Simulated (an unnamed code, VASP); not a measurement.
**TaS2 in two plane-wave programs**

Aim: how closely do two programs agree when they are given the same cell, functional and k mesh? Of the first pair: The structure shown is the start of the unnamed-code relaxation below; VASP solves that cell, so the two are compared at the walk's first step.

Method: plane waves, with VASP 6.6.1 beside it; PBE, in the unnamed code.

## (1) The starting structure

The cell holds 3 atoms: 1 Ta and 2 S. Its edges and angles: a = 3.214 Å, b = 3.214 Å, c = 30.018 Å, α = 90.0°, β = 90.0°, γ = 59.6°. Vacuum lies along c. The height across the vacuum is the one that the program set for its solve, not the one typed.

## (2) the unnamed code: relaxation, PBE

The unnamed code runs on its default PAW (the set named soft_2) files.

The two programs are compared at the cell with which this relaxation starts, whose forces are those of its first step.

The input, input.yaml:

```yaml
crystal:
  lattice:
    - [3.21379405, 0.0, 0.0]
    - [1.62492559, 2.77274034, 0.0]
    - [0.0, 0.0, 19.32838834]
  atoms:
    - { symbol: Ta, position: [0.334, 0.334, 0.5] }
    - { symbol: S, position: [0.0, 0.0, 0.41956904] }
    - { symbol: S, position: [0.0, 0.0, 0.58043096] }
  periodic: [true, true, false]
kpoints:
  mp_grid: { grid: [10, 10, 1] }
scf:
  occupations: { method: fermi_dirac, width: 0.05 }
hamiltonian:
  xc: pbe
  pseudopotentials: { kind: paw }
output:
  forces: true
  stress: true
relax:
  f_tol: 0.02
  max_steps: 50
  cell: {}
```

Run with:

```console
$ dft run input.yaml --threads 4 --pin off --max-ram 8192MiB --backend cpu --events-out ev --progress --plain --runs-dir out
```

Numbers of over 12 decimals in the logs are rounded to 6 here.

Log:

```text
Warning: crystal.periodic: the lattice vector that does not repeat stood 0.000° off the slab's normal, 19.328 Å along it as the deck builds it. The run solves the slab on a vector along the normal, 30.018 Å long, with every atom where it was (on the deck's vector they left 16.22 Å outside them, and the widest stretch free of ions among them is 1.55 Å). A fractional position that the run reports is one of the run's ce [...]
crystal.periodic: the lattice vector that does not repeat stood 0.000° off the slab's normal, 19.328 Å along it as the deck builds it. The run solves the slab on a vector along the normal, 30.018 Å long, with every atom where it was (on the deck's vector they left 16.22 Å outside them, and the widest stretch free of ions among them is 1.55 Å). A fractional position that the run reports is one of the run's cell, which [...]
Engine: dft, x86_64-unknown-linux-gnu
Pseudopotentials: kind: paw
Pseudopotential: Ta, paw, valence charge 13, recommended cutoff 420 eV (normal), Ta.paw
Pseudopotential: S, paw, valence charge 6, recommended cutoff 420 eV (normal), S.paw
Functional definition: PBE
  parameter kappa = 0.804
  parameter beta = 0.066725
  exchange = pbe_x(kappa = kappa, mu = beta*pi^2/3)
  correlation = pbe_c(beta = beta)
Crystal: 3 atoms, lattice volume = 267.494 Å³
Basis set: ecut = 420 eV, 5317 PW (Γ), exchange–correlation on 48×48×432 points (8 copies of the dense FFT grid, shifted against one another)
Bands: 17, of which v1, the nominal top of the filled ones, is band 13 counted from 1 (12 counted from 0)
Symmetry: 4 space group operations
Space group: Amm2 (ITA 38), of the structure as read, at distance tolerance 6.4e-5 Å
k-points: 31 of 100 (time reversal used)
Non-local potential: Ta, projectors of the file, l = 0: 3, l = 1: 2, l = 2: 2, l = 3: 1
Non-local potential: S, projectors of the file, l = 0: 2, l = 1: 2, l = 2: 2
PAW form: soft (Blöchl's): semilocal exchange-correlation on the pseudo side does not see the compensation charge
PAW one-centre angular grid: Ta, 590 points (default); XC on 64 Gauss nodes
PAW one-centre angular grid: S, 110 points (default); XC on 64 Gauss nodes
Initial density: superposition of atomic densities (neutral atoms: chi_scale 0, normalization atom), corrected by the library's trained network
Initial wavefunctions: pseudopotential atomic-orbital guess
Functional: x = pbe(κ = 0.804, μ = 0.219515), c = pbe(β = 0.066725)
SCF iter   1: F=—  HF=-11739.343159 eV  |F-HF|=—  |Δ(HF+E_count)|=         —  Δρ=1.70e-3  dr2=7.58e-3  ethr=1.77e-3  ⟨swp⟩=15.8  Hψ=5462  notcnv=0
preconditioner: auto → LDOS  [metal: Δε(μ)=0.119 eV  Ē_g=9.185 eV  σ=0.050 eV  W_gap=0.48  n_scr=16 (ndim 8)  ℏωp=9.4 eV  f_vac=0.766  D(μ)=2.65/eV (n_scr^D=12)  β→1.0]
SCF iter   2: F=—  HF=-11739.349030 eV  |F-HF|=—  |Δ(HF+E_count)|=   5.87e-3  Δρ=5.44e-4  dr2=1.08e-3  ethr=3.03e-5  ⟨swp⟩=3.4  Hψ=1698  notcnv=0
[...]
SCF iter   6: F=—  HF=-11739.561052 eV  |F-HF|=—  |Δ(HF+E_count)|=   5.86e-5  Δρ=1.86e-5  dr2=6.99e-7  ethr=5.58e-8  ⟨swp⟩=3.5  Hψ=1169  notcnv=0
SCF iter   7: F=-11739.561054 eV  HF=-11739.561054 eV  |F-HF|=5.16e-7  |Δ(HF+E_count)|=   1.85e-6  Δρ=6.35e-6  dr2=7.45e-8  ethr=1.20e-9  ⟨swp⟩=7.5  Hψ=2621  notcnv=0
SCF 2 converged in 7 iterations: F = -11739.561054 eV  dr2 = 7.45e-8
relax step   2: F+E_penalty+E_count = -11739.56105431 eV  Δ(F+E_penalty+E_count) = -2.122e-1 eV  max|allowed force component| = 3.707e-2 eV/Å  Δτ_max = 0.0041 Å  P = -0.715 N/m  Ω = 292.807 Å³  energy of the carried Pulay correction = -8.997e-4 eV  fix = [c, alpha, beta]  reactions: c -0.000 N/m  (7 SCF iters, dr2 threshold 3.00e-7 eV, accepted)
[...]
relax step   3: F+E_penalty+E_count = -11739.56313688 eV  Δ(F+E_penalty+E_count) = -2.083e-3 eV  max|allowed force component| = 5.203e-2 eV/Å  Δτ_max = 0.0079 Å  P = -0.095 N/m  Ω = 290.107 Å³  energy of the carried Pulay correction = -8.076e-4 eV  fix = [c, alpha, beta]  reactions: c -0.000 N/m  (5 SCF iters, dr2 threshold 3.00e-7 eV, accepted)
[...]
relax step   4: F+E_penalty+E_count = -11739.56333444 eV  Δ(F+E_penalty+E_count) = -1.976e-4 eV  max|allowed force component| = 1.372e-2 eV/Å  Δτ_max = 0.0030 Å  P = +0.013 N/m  Ω = 290.051 Å³  energy of the carried Pulay correction = -8.057e-4 eV  fix = [c, alpha, beta]  reactions: c +0.000 N/m  (5 SCF iters, dr2 threshold 1.69e-7 eV, accepted)
[...]
relax step   5: F+E_penalty+E_count = -11739.56335101 eV  Δ(F+E_penalty+E_count) = -1.657e-5 eV  max|allowed force component| = 2.721e-4 eV/Å  Δτ_max = 0.0006 Å  P = +0.001 N/m  Ω = 290.088 Å³  energy of the carried Pulay correction = -8.070e-4 eV  fix = [c, alpha, beta]  reactions: c +0.000 N/m  (4 SCF iters, dr2 threshold 4.09e-9 eV, accepted)
[...]
relax step   6: F+E_penalty+E_count = -11739.56446243 eV  Δ(F+E_penalty+E_count) = -1.111e-3 eV  max|allowed force component| = 3.314e-4 eV/Å  Δτ_max = 0.0000 Å  P = +0.015 N/m  Ω = 290.088 Å³  fix = [c, alpha, beta]  reactions: c +0.000 N/m  stress off target by 1.82e-2 N/m on what of the cell is left free  SCF on the basis re-selected at this cell (its energy is not comparable with the rows above)  (6 SCF iters)
basis re-selected at this cell: Δ(F+E_penalty+E_count) = -1.111e-3 eV, ΔP = +0.014 N/m vs the last step (what re-selecting the basis moved, of the pressure what is left beyond the Pulay correction that the steps carried, after the strain that the cell walked since its last selection, with what the two solves' SCF thresholds leave and, on support functions, any second-order correction that the steps lacked; it is no m [...]
SCF converged after 6 iterations
Free energy (F): -11739.564462 eV
Harris-Foulkes:  -11739.564462 eV  (|F-HF|=5.71e-10)
Internal energy: -11739.542072 eV  (E = F + TS)
E sigma→0 (E₀):  -11739.553267 eV
Entropy (-TS):   -0.022390 eV (-7.463 meV/atom)
Fermi energy:    -5.929362 eV
--- Per-component energies (eV) ---
  E_band       = -578.725122
  E_kinetic    = 579.228537
  E_local      = -36770.740325  (includes V_loc(G=0)·N_el)
  E_nonlocal   = 70.950653
  E_hartree    = 18021.884453
  E_xc         = -412.785955
  E_vxc        = -379.019312  (∫ρ·V_xc dr)
  E_paw        = -9597.135631  (= ΣΔE_a)
  E_vpaw       = -122.914006  (= ΣTr[D̂ρ^β])
  E_aug_tail   = 0.000155  (compensation charges beyond the density's cutoff)
  E_ewald      = 16369.056042
  E_smearing   = -0.022390  (= −TS)
  E_closure    = -0.000000  (closes the sum)
  Σ components = -11739.564462   (vs F -11739.564462, Δ=0.00e0)
--- Forces (eV/Å), atoms counted from 1 ---
  atom   1  Ta    -0.00025837    -0.00014805     0.00000000
  atom   2  S      0.00012919     0.00007403     0.00033140
  atom   3  S      0.00012919     0.00007403    -0.00033140
  max |Σ_I F_I| component: 5.13e-9 eV/Å
--- 2D stress c σ (N/m, compression-positive) ---
        0.012898      -0.003049      -0.000000
       -0.003049       0.016471       0.000000
       -0.000000       0.000000       0.000000
  P = ½ c Tr σ = 0.0147 N/m
--- Relaxed structure (5 steps of the walk, 5 accepted, 1 SCFs on fresh bases) ---
  F+E_penalty+E_count = -11739.56446243 eV   max|allowed force component| = 3.314e-4 eV/Å   (the final SCF, on the basis selected at the relaxed cell)
  cell:  # Å, volume = 290.0882 Å³
    - [3.340514, -0.010712, 0]
    - [1.679754, 2.887486, 0]
    - [0, 0, 30.018403]
  atoms:
    - { symbol: Ta, position: [0.333555, 0.333555, 0.321942] }
    - { symbol: S, position: [0.000222734, 0.000222734, 0.269855] }
    - { symbol: S, position: [0.000222734, 0.000222734, 0.374030] }
```

Elapsed: 9.3 s, on 4 threads of Intel Xeon 6975P-C (Granite Rapids), shared host; peak memory 0.64 GiB.

## (3) VASP: single point, PBE, start cell, pair 1

The same cell, functional, mesh and smearing now go to VASP, with its own data sets.

Lines of VASP's logs that name or quote its potential files are left out.

The input, INCAR:

```
SYSTEM = TaS2
PREC = Accurate
ENCUT = 400
EDIFF = 1E-06
NELM = 120
ISMEAR = -1
SIGMA = 0.05
LREAL = .FALSE.
ALGO = Normal
GGA = PE
NBANDS = 17
LASPH = .TRUE.
LORBIT = 11
LWAVE = .FALSE.
LCHARG = .FALSE.
ISIF = 2
LDIPOL = .TRUE.
IDIPOL = 3
DIPOL = 0.5 0.5 0.322
LVHAR = .TRUE.
GGA_COMPAT = .FALSE.
NELMDL = -8
```

The input, POSCAR:

```
TaS2
1.0
    3.2137940000      0.0000000000      0.0000000000
    1.6249260000      2.7727400000      0.0000000000
    0.0000000000      0.0000000000     30.0184030000
Ta S
1 2
Direct
    0.3339998798      0.3339999423      0.3219423099
    0.0000000000      0.0000000000      0.2701540452
    0.0000000000      0.0000000000      0.3737305745
```

The input, KPOINTS:

```
Automatic mesh
0
Gamma
10 10 1
0 0 0
```

PAW data sets: Ta_pv and S (PBE family, release 64).

Run with:

```console
$ mpirun -np 1 vasp_std
```

Log:

```text
[banner, memory and clock lines left out]
running    1 mpi-ranks, on    1 nodes
 distrk:  each k-point on    1 cores,    1 groups
 distr:  one band on    1 cores,    1 groups

 POSCAR found type information on POSCAR TaS
 POSCAR found :  2 types and       3 ions
 LDA part: xc-table for (Slater+PW92), standard interpolation
 POSCAR, INCAR and KPOINTS ok, starting setup
 FFT: planning ... GRIDC
 FFT: planning ... GRID_SOFT
 FFT: planning ... GRID
 WAVECAR not read
 entering main loop
       N       E                     dE             d eps       ncg     rms          rms(c)
DAV:   1     0.126446702852E+03    0.12645E+03   -0.91575E+03  1334   0.790E+02
DAV:   2    -0.107827305291E+02   -0.13723E+03   -0.13410E+03  1439   0.186E+02
DAV:   3    -0.242025759127E+02   -0.13420E+02   -0.13334E+02  1558   0.603E+01
DAV:   4    -0.243893392958E+02   -0.18676E+00   -0.18643E+00  1569   0.849E+00
DAV:   5    -0.243942186891E+02   -0.48794E-02   -0.48768E-02  1531   0.125E+00
DAV:   6    -0.243944252602E+02   -0.20657E-03   -0.20655E-03  1550   0.250E-01
DAV:   7    -0.243944349962E+02   -0.97360E-05   -0.97357E-05  1571   0.519E-02
DAV:   8    -0.243944355442E+02   -0.54797E-06   -0.54810E-06  1406   0.121E-02    0.225E+01
DAV:   9    -0.231553455336E+02    0.12391E+01   -0.50486E+00  1277   0.142E+01    0.116E+01
DAV:  10    -0.230320227978E+02    0.12332E+00   -0.11010E+00  1329   0.598E+00    0.279E+00
DAV:  11    -0.230121996263E+02    0.19823E-01   -0.20330E-01  1300   0.274E+00    0.131E+00
DAV:  12    -0.230085950337E+02    0.36046E-02   -0.12550E-02  1553   0.731E-01    0.685E-01
DAV:  13    -0.230062097610E+02    0.23853E-02   -0.11356E-02  1371   0.655E-01    0.129E-01
DAV:  14    -0.230058952450E+02    0.31452E-03   -0.10412E-03  1484   0.210E-01    0.486E-02
[...]
DAV:  20    -0.230063062040E+02   -0.45981E-04   -0.23866E-06  1285   0.672E-03    0.333E-03
DAV:  21    -0.230063335683E+02   -0.27364E-04   -0.14677E-06  1168   0.434E-03    0.454E-03
DAV:  22    -0.230063483249E+02   -0.14757E-04   -0.75551E-07  1133   0.345E-03    0.117E-03
DAV:  23    -0.230063531842E+02   -0.48593E-05   -0.11560E-07  1093   0.118E-03    0.109E-03
DAV:  24    -0.230063586190E+02   -0.54347E-05   -0.22560E-07  1082   0.142E-03    0.420E-04
DAV:  25    -0.230063596591E+02   -0.10402E-05   -0.14288E-08   942   0.433E-04    0.430E-04
DAV:  26    -0.230063609361E+02   -0.12770E-05   -0.20830E-08  1007   0.436E-04    0.218E-04
DAV:  27    -0.230063610557E+02   -0.11964E-06   -0.15688E-09   590   0.209E-04
   1 F= -.23006361E+02 E0= -.22995930E+02  d E =-.208628E-01
```

(Part 1 of 2 ends here.)

[Lines on the potential files, build, host, timing and source positions are cut from VASP's logs without a mark.]

[Logs are printed without paths, hosts, clocks, repeated set-up lines and the standing remarks that a program may print on its own settings, such as how far it seeks lower states.]

[Hosts, paths, dates, database ids (printed as entryN), source tags and the programs' standing remarks are cut or masked in the printed files.]

[VASP runs that did not converge can be left out without a line of their own.]
